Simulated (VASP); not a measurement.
# Band gap of AgBr (Bromargyrite): cutoff, mesh and cell, part 2 of 2

Aim: test what besides the functional moves the gap of AgBr (Bromargyrite). The starting structure is a measured crystal structure from the Crystallography Open Database. Cell and atoms stay as given unless a step says otherwise.

VASP 6.6.1.

Results so far: reference 0.408 eV; cell and atoms relaxed by LDA 0.410 eV; no band path 0.408 eV.

## 5. Bands with a cutoff of 500 eV (continued)

Level of this step: LDA; plane waves and PAW (Ag, Br) (VASP).

OUTCAR, selected parts (step 5):

```text
  Total       -1.4450709     -1.4450709     -1.4450709      0.0000000     -0.0000000     -0.0000000
  in kB      -48.0968447    -48.0968447    -48.0968447      0.0000000     -0.0000000     -0.0000000
  external PRESSURE =     -48.0968447 kB  Pullay stress =       0.0000000 kB

 POSITION                                       TOTAL-FORCE (eV/Angst)
 -----------------------------------------------------------------------------------
      0.00000      0.00000      0.00000         0.000000     -0.000000     -0.000000
      2.88725      2.88725      2.88725        -0.000000      0.000000      0.000000
 -----------------------------------------------------------------------------------
    total drift:                               -0.000000      0.000000      0.000000

  FREE ENERGIE OF THE ION-ELECTRON SYSTEM (eV)
  ---------------------------------------------------
  free  energy   TOTEN  =        -6.3354754272 eV

  energy  without entropy=       -6.3354754272  energy(sigma->0) =       -6.33547543

[... 1 part as in an earlier step ...]

[... 2 further parts left out ...]
[key lines of the parts left out:]
E-fermi :   3.4449
```

With a cutoff of 500 eV the gap is 0.412 eV, +0.004 eV from the reference.

## 6. Bands with a 10×10×10 mesh

Against step 2 the input has a 10×10×10 mesh.

Contents of INCAR:

```
SYSTEM = AgBr
PREC = Accurate
ENCUT = 350
EDIFF = 1E-06
NELM = 100
ISMEAR = 0
SIGMA = 0.03
LREAL = .FALSE.
ALGO = Normal
GGA = CA
NBANDS = 21
LASPH = .TRUE.
LORBIT = 11
LWAVE = .FALSE.
LCHARG = .FALSE.
KPAR = 4
```

Contents of POSCAR:

```
AgBr
1.0
    0.0000000000      2.8872500000      2.8872500000
    2.8872500000      0.0000000000      2.8872500000
    2.8872500000      2.8872500000      0.0000000000
Ag Br
1 1
Direct
    0.0000000000      0.0000000000      0.0000000000
    0.5000000000      0.5000000000      0.5000000000
```

Contents of KPOINTS:

```
Automatic mesh
0
Gamma
10 10 10
0 0 0
```

Contents of KPOINTS_OPT:

```
Line mode
10
Line-mode
Reciprocal
  0.00000000   0.00000000   0.00000000 GAMMA
  0.50000000   0.00000000   0.50000000 X

  0.50000000   0.00000000   0.50000000 X
  0.50000000   0.25000000   0.75000000 W

  0.50000000   0.25000000   0.75000000 W
  0.37500000   0.37500000   0.75000000 K

  0.37500000   0.37500000   0.75000000 K
  0.00000000   0.00000000   0.00000000 GAMMA

  0.00000000   0.00000000   0.00000000 GAMMA
  0.50000000   0.50000000   0.50000000 L

  0.50000000   0.50000000   0.50000000 L
  0.62500000   0.25000000   0.62500000 U

  0.62500000   0.25000000   0.62500000 U
  0.50000000   0.25000000   0.75000000 W

  0.50000000   0.25000000   0.75000000 W
  0.50000000   0.50000000   0.50000000 L

  0.50000000   0.50000000   0.50000000 L
  0.37500000   0.37500000   0.75000000 K

  0.62500000   0.25000000   0.62500000 U
  0.50000000   0.00000000   0.50000000 X
```

The projector-augmented-wave data sets are Ag and Br (LDA family, release 64).

On the command line:

```bash
$ mpirun -np 4 vasp_std
```

What it wrote:

```text
[... set-up lines as in an earlier step ...]
 entering main loop
       N       E                     dE             d eps       ncg     rms          rms(c)
DAV:   1     0.764386385464E+02    0.76439E+02   -0.64124E+03  2126   0.544E+02
DAV:   2    -0.363961388236E+01   -0.80078E+02   -0.73626E+02  2308   0.153E+02
DAV:   3    -0.643594276506E+01   -0.27963E+01   -0.27793E+01  2336   0.285E+01
DAV:   4    -0.645110875691E+01   -0.15166E-01   -0.15164E-01  2270   0.233E+00
[...]
DAV:  10    -0.633618221203E+01   -0.10478E-05   -0.80189E-06  2249   0.347E-02    0.150E-02
DAV:  11    -0.633618335947E+01   -0.11474E-05   -0.28247E-06  2296   0.103E-02    0.441E-03
DAV:  12    -0.633618327824E+01    0.81228E-07   -0.11232E-07  1227   0.216E-03
   1 F= -.63361833E+01 E0= -.63361833E+01  d E =-.152446E-17
 Start KPOINTS_OPT (optional k-point list driver)
k-point batch [1-47\100]
       N       E                     dE             ncg
DAV:   1     0.336913984121E+04   -0.14082E+05     2062
DAV:   2    -0.507587071807E+03   -0.38767E+04     2309
DAV:   3    -0.639553359754E+03   -0.13197E+03     2405
DAV:   4    -0.640283738738E+03   -0.73038E+00     2252
DAV:   5    -0.640292109255E+03   -0.83705E-02     2461
DAV:   6    -0.640292258399E+03   -0.14914E-03     2271
DAV:   7    -0.640292261324E+03   -0.29249E-05     2099
DAV:   8    -0.640292261509E+03   -0.18451E-06     1582
[...]
k-point batch [95-100\100]
       N       E                     dE             ncg
DAV:   1     0.213192132140E+05   -0.26327E+04      268
DAV:   2     0.208385026816E+05   -0.48071E+03      310
DAV:   3     0.208239576084E+05   -0.14545E+02      302
DAV:   4     0.208238739281E+05   -0.83680E-01      282
DAV:   5     0.208238729514E+05   -0.97670E-03      344
DAV:   6     0.208238729357E+05   -0.15710E-04      298
DAV:   7     0.208238729354E+05   -0.27499E-06      280
```

Wall time 11 s (4 MPI ranks of Intel Xeon 6975P-C (Granite Rapids), shared host); peak memory 0.62 GiB; 44 s of CPU time.

Parts of OUTCAR (step 6):

```text
  Total       -1.5736161     -1.5736161     -1.5736161     -0.0000000      0.0000000     -0.0000000
  in kB      -52.3752619    -52.3752619    -52.3752619     -0.0000000      0.0000000     -0.0000000
  external PRESSURE =     -52.3752619 kB  Pullay stress =       0.0000000 kB

 POSITION                                       TOTAL-FORCE (eV/Angst)
 -----------------------------------------------------------------------------------
      0.00000      0.00000      0.00000         0.000000     -0.000000     -0.000000
      2.88725      2.88725      2.88725         0.000000      0.000000      0.000000
 -----------------------------------------------------------------------------------
    total drift:                                0.000000      0.000000      0.000000

  FREE ENERGIE OF THE ION-ELECTRON SYSTEM (eV)
  ---------------------------------------------------
  free  energy   TOTEN  =        -6.3361832782 eV

  energy  without entropy=       -6.3361832782  energy(sigma->0) =       -6.33618328

[... 1 part as in an earlier step ...]

[... 2 further parts left out ...]
[key lines of the parts left out:]
E-fermi :   3.4435
```

With a 10×10×10 mesh the gap is 0.409 eV, +0.001 eV from the reference.

## 7. All runs side by side

```csv
run,gap (eV),change (eV),core minutes
reference,0.408,-,0.36
cell and atoms relaxed by LDA,0.41,0.002,0.32
no band path,0.408,0.0,0.187
a cutoff of 500 eV,0.412,0.004,0.813
a 10×10×10 mesh,0.409,0.001,0.76
```

Core minutes are wall time times ranks of the run shown, on a shared host.

## 8. Summary of results

```json
{"reference gap": "0.408 eV", "gap with cell and atoms relaxed by LDA": "0.410 eV", "gap with no band path": "0.408 eV", "gap with a cutoff of 500 eV": "0.412 eV", "gap with a 10×10×10 mesh": "0.409 eV"}
```

In words: Among the runs that read a gap along the path, none moves it by more than 0.005 eV. On finer settings it changes by +0.004 eV with a cutoff of 500 eV and +0.001 eV with a 10×10×10 mesh. The functional's own error isn't tested here. Further runs on this material are not shown.

[Lines on the potential files, build, host, timing and source positions are cut from VASP's logs without a mark.]

[Logs are printed without paths, hosts, clocks, repeated set-up lines and the standing remarks that a program may print on its own settings, such as how far it seeks lower states.]

[Hosts, paths, dates, database ids (printed as entryN), source tags and the programs' standing remarks are cut or masked in the printed files.]
